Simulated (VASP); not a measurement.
# Band-edge properties of NaCl, part 2 of 2

The runs below take NaCl at its given cell and follow the band edges through several levels. The start is a computed cell from the Materials Project.

VASP 6.6.1, plane waves and PAW; the level of theory is named at each step.

So far, least gap on mesh and path (eV): 3.83 in steps 3, 5 and 8.

## 10. Bands of the strained cell, strain hydrostatic -0.5 %

The gap is read at the strained, relaxed geometry.

Input file INCAR:

```
SYSTEM = NaCl
PREC = Accurate
ENCUT = 400
EDIFF = 1E-06
NELM = 100
ISMEAR = 0
SIGMA = 0.02
LREAL = .FALSE.
ALGO = Normal
GGA = PS
NBANDS = 19
LORBIT = 11
LWAVE = .FALSE.
LCHARG = .FALSE.
KPAR = 4
ISIF = 2
```

Input file POSCAR:

```
NaCl
1.0
    3.4846790500      0.0000000000      0.0000000000
    0.0000000000      3.4846790500      0.0000000000
    0.0000000000      0.0000000000      3.4846790500
Na Cl
1 1
Direct
    0.0000000000      0.0000000000      0.0000000000
    0.5000000000      0.5000000000      0.5000000000
```

Input file KPOINTS:

```
Automatic mesh
0
Gamma
8 8 8
0 0 0
```

Input file KPOINTS_OPT:

```
Line mode
16
Line-mode
Reciprocal
  0.00000000   0.00000000   0.00000000 GAMMA
  0.00000000   0.50000000   0.00000000 X

  0.00000000   0.50000000   0.00000000 X
  0.50000000   0.50000000   0.00000000 M

  0.50000000   0.50000000   0.00000000 M
  0.00000000   0.00000000   0.00000000 GAMMA

  0.00000000   0.00000000   0.00000000 GAMMA
  0.50000000   0.50000000   0.50000000 R

  0.50000000   0.50000000   0.50000000 R
  0.00000000   0.50000000   0.00000000 X

  0.50000000   0.50000000   0.00000000 M
  0.50000000   0.50000000   0.50000000 R
```

Potentials, in the order of the species: Na_pv and Cl (PBE family, release 64).

On the command line:

```sh
mpirun -np 4 vasp_std
```

Elapsed: 7.2 s, on 4 MPI ranks of AMD EPYC 9R14 (Zen 4), shared host; peak memory 0.49 GiB.

This step gave:

- electronic steps: 11
- bands: 19
- Fermi energy: 0.6952 eV
- pressure: -1.052 GPa
- least gap on mesh and path: 3.882 eV
- least direct gap on mesh and path: 4.395 eV

Electronic bands along the path, in eV, zero at the valence-band top; v1 is the highest filled band, c1 the lowest empty one:

```csv
point,v3,v2,v1,c1,c2,c3,c4
Γ,-0.51,-0.51,-0.51,3.88,8.39,8.39,15.72
0.47 of the way,-1.87,-0.41,-0.41,5.12,8.99,9.24,13.18
X,-3.07,-0.27,-0.27,6.79,8.59,10.37,11.80
0.47 of the way,-2.78,-1.34,-0.15,7.02,8.01,10.74,11.34
M,-2.36,-2.36,0.00,5.42,9.76,10.96,10.96
0.47 of the way,-1.98,-1.66,-0.24,6.49,8.51,10.29,11.78
Γ,-0.51,-0.51,-0.51,3.88,8.39,8.39,15.72
0.47 of the way,-1.69,-1.32,-1.32,6.81,9.44,9.44,11.41
R,-1.93,-1.93,-1.93,6.96,6.96,6.96,11.78
0.53 of the way,-2.53,-1.25,-1.11,7.05,8.45,8.83,12.21
X,-3.07,-0.27,-0.27,6.79,8.59,10.37,11.80
jump to M,-2.36,-2.36,0.00,5.42,9.76,10.96,10.96
0.47 of the way,-2.18,-2.18,-0.96,5.98,8.51,8.51,12.00
R,-1.93,-1.93,-1.93,6.96,6.96,6.96,11.78
```

Of the projections kept (Na, Cl), the largest for each band there; the rest of the weight can lie on other orbitals:

```csv
point,v3,v2,v1,c1,c2,c3,c4
Γ,Cl 0.99,Cl 0.99,Cl 0.99,Na 0.58,-,-,Na 0.68
X,Cl 0.93,Cl 1.00,Cl 1.00,Na 0.51,Cl 0.55,-,Na 1.00
M,Cl 0.97,Cl 0.97,Cl 1.00,Na 1.00,Cl 1.00,Cl 0.58,Cl 0.58
Γ,Cl 0.99,Cl 0.99,Cl 0.99,Na 0.58,-,-,Na 0.68
R,Cl 1.00,Cl 1.00,Cl 1.00,Na 1.00,Na 1.00,Na 1.00,Na 1.00
X,Cl 0.93,Cl 1.00,Cl 1.00,Na 0.51,Cl 0.55,-,Na 1.00
```

The path shows an indirect gap of 3.88 eV (valence top at M, conduction bottom at Γ). The least direct gap is 4.39 eV.

## 11. Strained cell, atoms relaxed, strain hydrostatic 0.5 %

INCAR: that of step 10 with these lines changed.

```diff
@@ -10,3 +10,3 @@
 GGA = PS
-NBANDS = 19
+NBANDS = 13
 LORBIT = 11
@@ -15,2 +15,5 @@
 KPAR = 4
+IBRION = 2
+NSW = 30
 ISIF = 2
+EDIFFG = -0.003
```

Input file POSCAR:

```
NaCl
1.0
    3.5197009500      0.0000000000      0.0000000000
    0.0000000000      3.5197009500      0.0000000000
    0.0000000000      0.0000000000      3.5197009500
Na Cl
1 1
Direct
    0.0000000000      0.0000000000      0.0000000000
    0.5000000000      0.5000000000      0.5000000000
```

KPOINTS is that of step 10.

On the command line:

```sh
mpirun -np 4 vasp_std
```

Elapsed: 3 s, on 4 MPI ranks; peak memory 0.43 GiB; 8.7 s of CPU time.

The forces vanish from the start, and no atom moves.

## 12. Bands of the strained cell, strain hydrostatic 0.5 %

INCAR: that of step 11 with these lines changed.

```diff
@@ -10,3 +10,3 @@
 GGA = PS
-NBANDS = 13
+NBANDS = 19
 LORBIT = 11
@@ -15,5 +15,2 @@
 KPAR = 4
-IBRION = 2
-NSW = 30
 ISIF = 2
-EDIFFG = -0.003
```

POSCAR is that of step 11.

KPOINTS is that of step 11.

KPOINTS_OPT is that of step 10.

On the command line:

```sh
mpirun -np 4 vasp_std
```

Wall time 7.4 s (4 MPI ranks); peak memory 0.51 GiB; 26 s of CPU time.

Electronic bands along the path, in eV, zero at the valence-band top; v1 is the highest filled band, c1 the lowest empty one:

```
          point     v3     v2     v1    c1    c2     c3     c4
              Γ  -0.49  -0.49  -0.49  3.79  8.42   8.42  15.44
0.53 of the way  -2.03  -0.36  -0.36  5.27  9.18   9.20  12.76
              X  -2.94  -0.25  -0.25  6.69  8.39  10.38  11.73
0.53 of the way  -2.59  -1.48  -0.12  6.64  8.17  10.59  11.40
              M  -2.25  -2.25   0.00  5.43  9.70  10.77  10.77
0.47 of the way  -1.89  -1.58  -0.23  6.36  8.47  10.17  11.71
              Γ  -0.49  -0.49  -0.49  3.79  8.42   8.42  15.44
0.47 of the way  -1.62  -1.25  -1.25  6.67  9.37   9.37  11.28
              R  -1.83  -1.83  -1.83  6.96  6.96   6.96  11.55
0.53 of the way  -2.42  -1.19  -1.05  6.98  8.43   8.70  12.11
              X  -2.94  -0.25  -0.25  6.69  8.39  10.38  11.73
      jump to M  -2.25  -2.25   0.00  5.43  9.70  10.77  10.77
0.47 of the way  -2.08  -2.08  -0.92  5.98  8.46   8.46  11.86
              R  -1.83  -1.83  -1.83  6.96  6.96   6.96  11.55
```

Of the projections kept (Na, Cl), the largest for each band there; the rest of the weight can lie on other orbitals:

```csv
point,v3,v2,v1,c1,c2,c3,c4
Γ,Cl 0.99,Cl 0.99,Cl 0.99,Na 0.59,-,-,Na 0.67
X,Cl 0.94,Cl 1.00,Cl 1.00,Na 0.51,Cl 0.55,-,Na 1.00
M,Cl 0.97,Cl 0.97,Cl 1.00,Na 1.00,Cl 1.00,Cl 0.59,Cl 0.59
Γ,Cl 0.99,Cl 0.99,Cl 0.99,Na 0.59,-,-,Na 0.67
R,Cl 1.00,Cl 1.00,Cl 1.00,Na 1.00,Na 1.00,Na 1.00,Na 1.00
X,Cl 0.94,Cl 1.00,Cl 1.00,Na 0.51,Cl 0.55,-,Na 1.00
```

The path shows an indirect gap of 3.79 eV (valence top at M, conduction bottom at Γ). The least direct gap is 4.28 eV.

## 13. Strained cell, atoms relaxed, strain along x -0.5 %

INCAR: that of step 12 with these lines changed.

```diff
@@ -10,3 +10,3 @@
 GGA = PS
-NBANDS = 19
+NBANDS = 13
 LORBIT = 11
@@ -15,2 +15,5 @@
 KPAR = 4
+IBRION = 2
+NSW = 30
 ISIF = 2
+EDIFFG = -0.003
```

Input file POSCAR:

```
NaCl
1.0
    3.4846790500      0.0000000000      0.0000000000
    0.0000000000      3.5021900000      0.0000000000
    0.0000000000      0.0000000000      3.5021900000
Na Cl
1 1
Direct
    0.0000000000      0.0000000000      0.0000000000
    0.5000000000      0.5000000000      0.5000000000
```

KPOINTS is that of step 12.

On the command line:

```sh
mpirun -np 4 vasp_std
```

Wall time 4.6 s (4 MPI ranks); peak memory 0.48 GiB.

The run keeps the 16 symmetry operations of its start, so it cannot find a distortion of lower symmetry.

The forces vanish from the start, and no atom moves.

## 14. Bands of the strained cell, strain along x -0.5 %

INCAR: that of step 13 with these lines changed.

```diff
@@ -10,3 +10,3 @@
 GGA = PS
-NBANDS = 13
+NBANDS = 19
 LORBIT = 11
@@ -15,5 +15,2 @@
 KPAR = 4
-IBRION = 2
-NSW = 30
 ISIF = 2
-EDIFFG = -0.003
```

POSCAR is that of step 13.

KPOINTS is that of step 13.

Input file KPOINTS_OPT:

```
Line mode
16
Line-mode
Reciprocal
  0.00000000   0.00000000   0.00000000 GAMMA
  0.00000000   0.00000000   0.50000000 X

  0.00000000   0.00000000   0.50000000 X
  0.00000000   0.50000000   0.50000000 M

  0.00000000   0.50000000   0.50000000 M
  0.00000000   0.00000000   0.00000000 GAMMA

  0.00000000   0.00000000   0.00000000 GAMMA
  0.50000000   0.00000000   0.00000000 Z

  0.50000000   0.00000000   0.00000000 Z
  0.50000000   0.00000000   0.50000000 R

  0.50000000   0.00000000   0.50000000 R
  0.50000000   0.50000000   0.50000000 A

  0.50000000   0.50000000   0.50000000 A
  0.50000000   0.00000000   0.00000000 Z

  0.00000000   0.00000000   0.50000000 X
  0.50000000   0.00000000   0.50000000 R

  0.00000000   0.50000000   0.50000000 M
  0.50000000   0.50000000   0.50000000 A
```

On the command line:

```sh
mpirun -np 4 vasp_std
```

It took 12 s on 4 MPI ranks; peak memory 0.58 GiB.

Within 0.02 Å the cell has space group Pm-3m; at a tight tolerance a small distortion makes it P4/mmm.

Electronic bands along the path, in eV, zero at the valence-band top; v1 is the highest filled band, c1 the lowest empty one:

```
          point     v3     v2     v1    c1    c2     c3     c4
              Γ  -0.54  -0.54  -0.50  3.83  8.36   8.41  15.58
0.47 of the way  -1.87  -0.44  -0.39  5.07  8.99   9.18  13.08
              X  -3.04  -0.30  -0.26  6.74  8.49  10.36  11.72
0.47 of the way  -2.76  -1.35  -0.15  6.96  7.97  10.67  11.28
              M  -2.35  -2.35   0.00  5.38  9.75  10.89  10.89
0.47 of the way  -1.98  -1.66  -0.23  6.43  8.48  10.22  11.71
              Γ  -0.54  -0.54  -0.50  3.83  8.36   8.41  15.58
0.47 of the way  -1.85  -0.43  -0.43  5.06  8.96   9.24  13.11
              Z  -3.04  -0.29  -0.29  6.72  8.52  10.35  11.73
0.47 of the way  -2.76  -1.33  -0.18  6.99  7.94  10.68  11.28
              R  -2.35  -2.33  -0.03  5.41  9.70  10.85  10.90
0.47 of the way  -2.17  -2.16  -0.97  5.96  8.46   8.47  11.90
              A  -1.93  -1.91  -1.91  6.94  6.94   6.94  11.68
0.47 of the way  -2.40  -1.40  -1.27  6.86  8.07   8.72  12.17
              Z  -3.04  -0.29  -0.29  6.72  8.52  10.35  11.73
      jump to X  -3.04  -0.30  -0.26  6.74  8.49  10.36  11.72
0.47 of the way  -2.75  -1.33  -0.18  7.00  7.95  10.65  11.33
              R  -2.35  -2.33  -0.03  5.41  9.70  10.85  10.90
      jump to M  -2.35  -2.35   0.00  5.38  9.75  10.89  10.89
0.53 of the way  -2.12  -2.12  -1.16  6.10  8.15   8.15  12.55
              A  -1.93  -1.91  -1.91  6.94  6.94   6.94  11.68
```

Of the projections kept (Na, Cl), the largest for each band there; the rest of the weight can lie on other orbitals:

```
point       v3       v2       v1       c1       c2       c3       c4
    Γ  Cl 0.99  Cl 0.99  Cl 0.99  Na 0.58        -        -  Na 0.67
    X  Cl 0.93  Cl 1.00  Cl 1.00  Na 0.51  Cl 0.55        -  Na 1.00
    M  Cl 0.97  Cl 0.97  Cl 1.00  Na 1.00  Cl 1.00  Cl 0.59  Cl 0.59
    Γ  Cl 0.99  Cl 0.99  Cl 0.99  Na 0.58        -        -  Na 0.67
    Z  Cl 0.93  Cl 1.00  Cl 1.00  Na 0.51  Cl 0.55        -  Na 1.00
    R  Cl 0.97  Cl 0.97  Cl 1.00  Na 1.00  Cl 1.00  Cl 0.58  Cl 0.58
```

## 15. Strained cell, atoms relaxed, strain along x 0.5 %

INCAR: that of step 14 with these lines changed.

```diff
@@ -10,3 +10,3 @@
 GGA = PS
-NBANDS = 19
+NBANDS = 13
 LORBIT = 11
@@ -15,2 +15,5 @@
 KPAR = 4
+IBRION = 2
+NSW = 30
 ISIF = 2
+EDIFFG = -0.003
```

POSCAR: that of step 14 with these lines changed.

```diff
@@ -2,3 +2,3 @@
 1.0
-    3.4846790500      0.0000000000      0.0000000000
+    3.5197009500      0.0000000000      0.0000000000
     0.0000000000      3.5021900000      0.0000000000
```

KPOINTS is that of step 14.

On the command line:

```sh
mpirun -np 4 vasp_std
```

Run time: 4.6 s. Hardware: 4 MPI ranks; peak memory 0.47 GiB; 15 s of CPU time.

The forces vanish from the start, and no atom moves.

## 16. Bands of the strained cell, strain along x 0.5 %

INCAR: that of step 15 with these lines changed.

```diff
@@ -10,3 +10,3 @@
 GGA = PS
-NBANDS = 13
+NBANDS = 19
 LORBIT = 11
@@ -15,5 +15,2 @@
 KPAR = 4
-IBRION = 2
-NSW = 30
 ISIF = 2
-EDIFFG = -0.003
```

POSCAR is that of step 15.

KPOINTS is that of step 15.

KPOINTS_OPT is that of step 14.

On the command line:

```sh
mpirun -np 4 vasp_std
```

It took 12 s on 4 MPI ranks; peak memory 0.6 GiB.

The electronic bands at the labelled points (eV, zero at the valence-band top; v1 is the highest filled band, c1 the lowest empty one):

```
          point     v3     v2     v1    c1    c2     c3     c4
              Γ  -0.53  -0.49  -0.49  3.81  8.38   8.43  15.47
0.47 of the way  -1.82  -0.43  -0.39  5.04  8.98   9.20  13.04
              X  -2.99  -0.29  -0.25  6.71  8.45  10.37  11.68
0.47 of the way  -2.71  -1.30  -0.18  6.99  7.91  10.62  11.30
              M  -2.30  -2.30  -0.03  5.43  9.68  10.82  10.82
0.47 of the way  -1.93  -1.61  -0.27  6.39  8.47  10.22  11.75
              Γ  -0.53  -0.49  -0.49  3.81  8.38   8.43  15.47
0.47 of the way  -1.84  -0.39  -0.39  5.05  9.01   9.15  13.10
              Z  -2.99  -0.26  -0.26  6.72  8.42  10.37  11.77
0.47 of the way  -2.71  -1.31  -0.15  6.96  7.95  10.61  11.30
              R  -2.31  -2.29   0.00  5.41  9.72  10.80  10.85
0.53 of the way  -2.08  -2.07  -1.13  6.11  8.14   8.14  12.48
              A  -1.88  -1.88  -1.86  6.95  6.95   6.96  11.62
0.47 of the way  -2.34  -1.38  -1.24  6.84  8.08   8.73  12.19
              Z  -2.99  -0.26  -0.26  6.72  8.42  10.37  11.77
      jump to X  -2.99  -0.29  -0.25  6.71  8.45  10.37  11.68
0.47 of the way  -2.71  -1.31  -0.14  6.95  7.93  10.65  11.26
              R  -2.31  -2.29   0.00  5.41  9.72  10.80  10.85
      jump to M  -2.30  -2.30  -0.03  5.43  9.68  10.82  10.82
0.47 of the way  -2.12  -2.12  -0.95  5.98  8.45   8.45  11.84
              A  -1.88  -1.88  -1.86  6.95  6.95   6.96  11.62
```

Of the projections kept (Na, Cl), the largest for each band there; the rest of the weight can lie on other orbitals:

```
point       v3       v2       v1       c1       c2       c3       c4
    Γ  Cl 0.99  Cl 0.99  Cl 0.99  Na 0.59        -        -  Na 0.67
    X  Cl 0.93  Cl 1.00  Cl 1.00  Na 0.51  Cl 0.55        -  Na 1.00
    M  Cl 0.97  Cl 0.97  Cl 1.00  Na 1.00  Cl 1.00  Cl 0.58  Cl 0.58
    Γ  Cl 0.99  Cl 0.99  Cl 0.99  Na 0.59        -        -  Na 0.67
    Z  Cl 0.93  Cl 1.00  Cl 1.00  Na 0.50  Cl 0.55        -  Na 1.00
    R  Cl 0.97  Cl 0.97  Cl 1.00  Na 1.00  Cl 1.00  Cl 0.59  Cl 0.59
```

On this path the gap is indirect, 3.81 eV, with the valence top at R and the conduction bottom at Γ. The least direct gap is 4.30 eV.

## 17. Deformation of the gap

This step: gap under strain, PBEsol; plane waves and PAW (VASP 6.6.1).

The slopes are differences of the gaps above.

This step runs nothing: it gathers the runs above.

Linear strain along the axis, or along all three; slopes differ where strain splits an edge or moves it to another point. Gap under strain:

| strain | gap at -0.5 % (eV) | gap unstrained (eV) | gap at +0.5 % (eV) | slope under compression (eV per unit strain) | slope under tension (eV per unit strain) |
| --- | --- | --- | --- | --- | --- |
| hydrostatic | 3.882 | 3.834 | 3.788 | -9.54 | -9.28 |
| along x | 3.83 | 3.834 | 3.808 | 0.92 | -5.16 |

## 18. Orbitals for bands with HSE06

This step: PBE; plane waves and PAW (Na_pv, Cl) (VASP 6.6.1).

The hybrid starts from PBE orbitals, which saves many expensive cycles.

Input file INCAR:

```
SYSTEM = NaCl
PREC = Accurate
ENCUT = 400
EDIFF = 1E-05
NELM = 100
ISMEAR = 0
SIGMA = 0.02
LREAL = .FALSE.
ALGO = Normal
GGA = PE
NBANDS = 13
LORBIT = 11
LWAVE = .TRUE.
LCHARG = .FALSE.
KPAR = 4
```

POSCAR: that of step 16 with these lines changed.

```diff
@@ -2,3 +2,3 @@
 1.0
-    3.5197009500      0.0000000000      0.0000000000
+    3.5021900000      0.0000000000      0.0000000000
     0.0000000000      3.5021900000      0.0000000000
```

Input file KPOINTS:

```
Automatic mesh
0
Gamma
4 4 4
0 0 0
```

On the command line:

```sh
mpirun -np 4 vasp_std
```

Elapsed: 1.8 s, on 4 MPI ranks; peak memory 0.41 GiB.

A gap read on the k-mesh alone can miss the band edges.

This step gave:

| Property | Result |
| --- | --- |
| bands | 13 |
| irreducible k points | 10 |
| symmetry operations | 48 |
| free energy (TOTEN) | -6.460 eV |
| Fermi energy | 0.5502 eV |
| pressure | 0.004631 GPa |
| gap on the k-mesh | 3.967 eV |
| least direct gap on the k-mesh | 4.458 eV |

At this level the gap is 3.97 eV on the k-mesh of the self-consistent run, which can miss the band edges.

## 19. Bands with HSE06

This step: HSE06; plane waves and PAW (Na_pv, Cl) (VASP 6.6.1).

A quarter of screened exact exchange corrects much of the semilocal gap error; its cost forces a coarser mesh.

Input file INCAR:

```
SYSTEM = NaCl
PREC = Accurate
ENCUT = 400
EDIFF = 1E-06
NELM = 100
ISMEAR = 0
SIGMA = 0.02
LREAL = .FALSE.
ALGO = Normal
LHFCALC = .TRUE.
AEXX = 0.25
GGA = PE
HFSCREEN = 0.2
LASPH = .TRUE.
NBANDS = 13
PRECFOCK = Fast
LORBIT = 11
LWAVE = .FALSE.
LCHARG = .FALSE.
KPAR = 4
ISIF = 2
```

POSCAR is that of step 18.

KPOINTS is that of step 18.

Input file KPOINTS_OPT:

```
Line mode
8
Line-mode
Reciprocal
  0.00000000   0.00000000   0.00000000 GAMMA
  0.00000000   0.50000000   0.00000000 X

  0.00000000   0.50000000   0.00000000 X
  0.50000000   0.50000000   0.00000000 M

  0.50000000   0.50000000   0.00000000 M
  0.00000000   0.00000000   0.00000000 GAMMA

  0.00000000   0.00000000   0.00000000 GAMMA
  0.50000000   0.50000000   0.50000000 R

  0.50000000   0.50000000   0.50000000 R
  0.00000000   0.50000000   0.00000000 X

  0.50000000   0.50000000   0.00000000 M
  0.50000000   0.50000000   0.50000000 R
```

The WAVECAR or CHGCAR of an earlier step is read.

On the command line:

```sh
mpirun -np 4 vasp_std
```

Wall time 72 s (4 MPI ranks); peak memory 0.84 GiB.

The k-mesh is coarse for exact exchange; levels may shift by about 0.1 eV on a finer one.

Numbers from this step:

- electronic steps: 7
- free energy (TOTEN): -7.567 eV
- Fermi energy: -0.384 eV
- pressure: -0.5550 GPa
- least gap on mesh and path: 5.306 eV
- least direct gap on mesh and path: 5.839 eV

The electronic bands at the labelled points (eV, zero at the valence-band top; v1 is the highest filled band, c1 the lowest empty one):

| point | v3 | v2 | v1 | c1 | c2 | c3 | c4 |
| --- | --- | --- | --- | --- | --- | --- | --- |
| Γ | -0.53 | -0.53 | -0.53 | 5.31 | 9.94 | 9.94 | 17.42 |
| 0.57 of the way | -2.29 | -0.38 | -0.38 | 6.98 | 10.85 | 10.87 | 14.34 |
| X | -3.14 | -0.28 | -0.28 | 8.30 | 10.11 | 11.98 | 13.41 |
| 0.43 of the way | -2.89 | -1.24 | -0.17 | 8.69 | 9.40 | 12.35 | 12.87 |
| M | -2.44 | -2.44 | 0.00 | 6.86 | 11.36 | 12.59 | 12.59 |
| 0.43 of the way | -2.08 | -1.81 | -0.22 | 8.07 | 9.90 | 12.03 | 13.49 |
| Γ | -0.53 | -0.53 | -0.53 | 5.31 | 9.94 | 9.94 | 17.43 |
| 0.43 of the way | -1.62 | -1.26 | -1.26 | 8.05 | 11.13 | 11.13 | 13.09 |
| R | -2.00 | -2.00 | -2.00 | 8.45 | 8.45 | 8.45 | 13.28 |
| 0.57 of the way | -2.67 | -1.16 | -1.03 | 8.63 | 10.21 | 10.27 | 13.81 |
| X | -3.14 | -0.28 | -0.28 | 8.30 | 10.11 | 11.98 | 13.41 |
| jump to M | -2.44 | -2.44 | 0.00 | 6.86 | 11.36 | 12.59 | 12.59 |
| 0.57 of the way | -2.18 | -2.18 | -1.31 | 7.68 | 9.51 | 9.51 | 14.61 |
| R | -2.00 | -2.00 | -2.00 | 8.45 | 8.45 | 8.45 | 13.28 |

Of the projections kept (Na, Cl), the largest for each band there; the rest of the weight can lie on other orbitals:

| point | v3 | v2 | v1 | c1 | c2 | c3 | c4 |
| --- | --- | --- | --- | --- | --- | --- | --- |
| Γ | Cl 0.99 | Cl 0.99 | Cl 0.99 | Na 0.61 | - | - | Na 0.68 |
| X | Cl 0.94 | Cl 1.00 | Cl 1.00 | Na 0.51 | Cl 0.51 | - | Na 1.00 |
| M | Cl 0.98 | Cl 0.98 | Cl 1.00 | Na 1.00 | Cl 1.00 | Cl 0.57 | Cl 0.57 |
| Γ | Cl 0.99 | Cl 0.99 | Cl 0.99 | Na 0.61 | - | - | Na 0.68 |
| R | Cl 1.00 | Cl 1.00 | Cl 1.00 | Na 1.00 | Na 1.00 | Na 1.00 | Na 1.00 |
| X | Cl 0.94 | Cl 1.00 | Cl 1.00 | Na 0.51 | Cl 0.51 | - | Na 1.00 |

At this level the gap is 5.31 eV.

## 20. Summary of results

```json
{
 "gap, PBEsol": "3.83 eV",
 "gap with spin-orbit coupling": "3.83 eV",
 "gap, HSE06 without spin-orbit coupling": "5.31 eV",
 "electron masses, over edge bands and x, y, z, with spin-orbit coupling": "0.36 to 0.36 electron masses",
 "hole masses, over edge bands and x, y, z, with spin-orbit coupling": "0.52 to 4.5 electron masses",
 "mean electronic dielectric constant": "2.75"
}
```

In this Pm-3m structure, which need not be the stable phase, the PBEsol gap is 3.83 eV and indirect; the smallest direct gap is 4.33 eV. Spin-orbit coupling changes the gap by -0.00 eV. HSE06, on a coarser mesh, gives 5.31 eV, 1.47 eV more. The two step lengths give masses within 0 % of each other, so the edges are near parabolic along x, y and z; other directions were not tested. Stretching all axes by 0.5 % moves the gap by -46 meV. Where a small direct gap sets a mass, a semilocal functional that makes the gap too small makes the mass too light; phonons, excitons and temperature are left out.

[Lines on the potential files, build, host, timing and source positions are cut from VASP's logs without a mark.]

[Logs are printed without paths, hosts, clocks, repeated set-up lines and the standing remarks that a program may print on its own settings, such as how far it seeks lower states.]

[Hosts, paths, dates, database ids (printed as entryN), source tags and the programs' standing remarks are cut or masked in the printed files.]

[In band tables of VASP the shares of atoms and orbitals are scaled to a sum of 1 inside the atoms' spheres.]
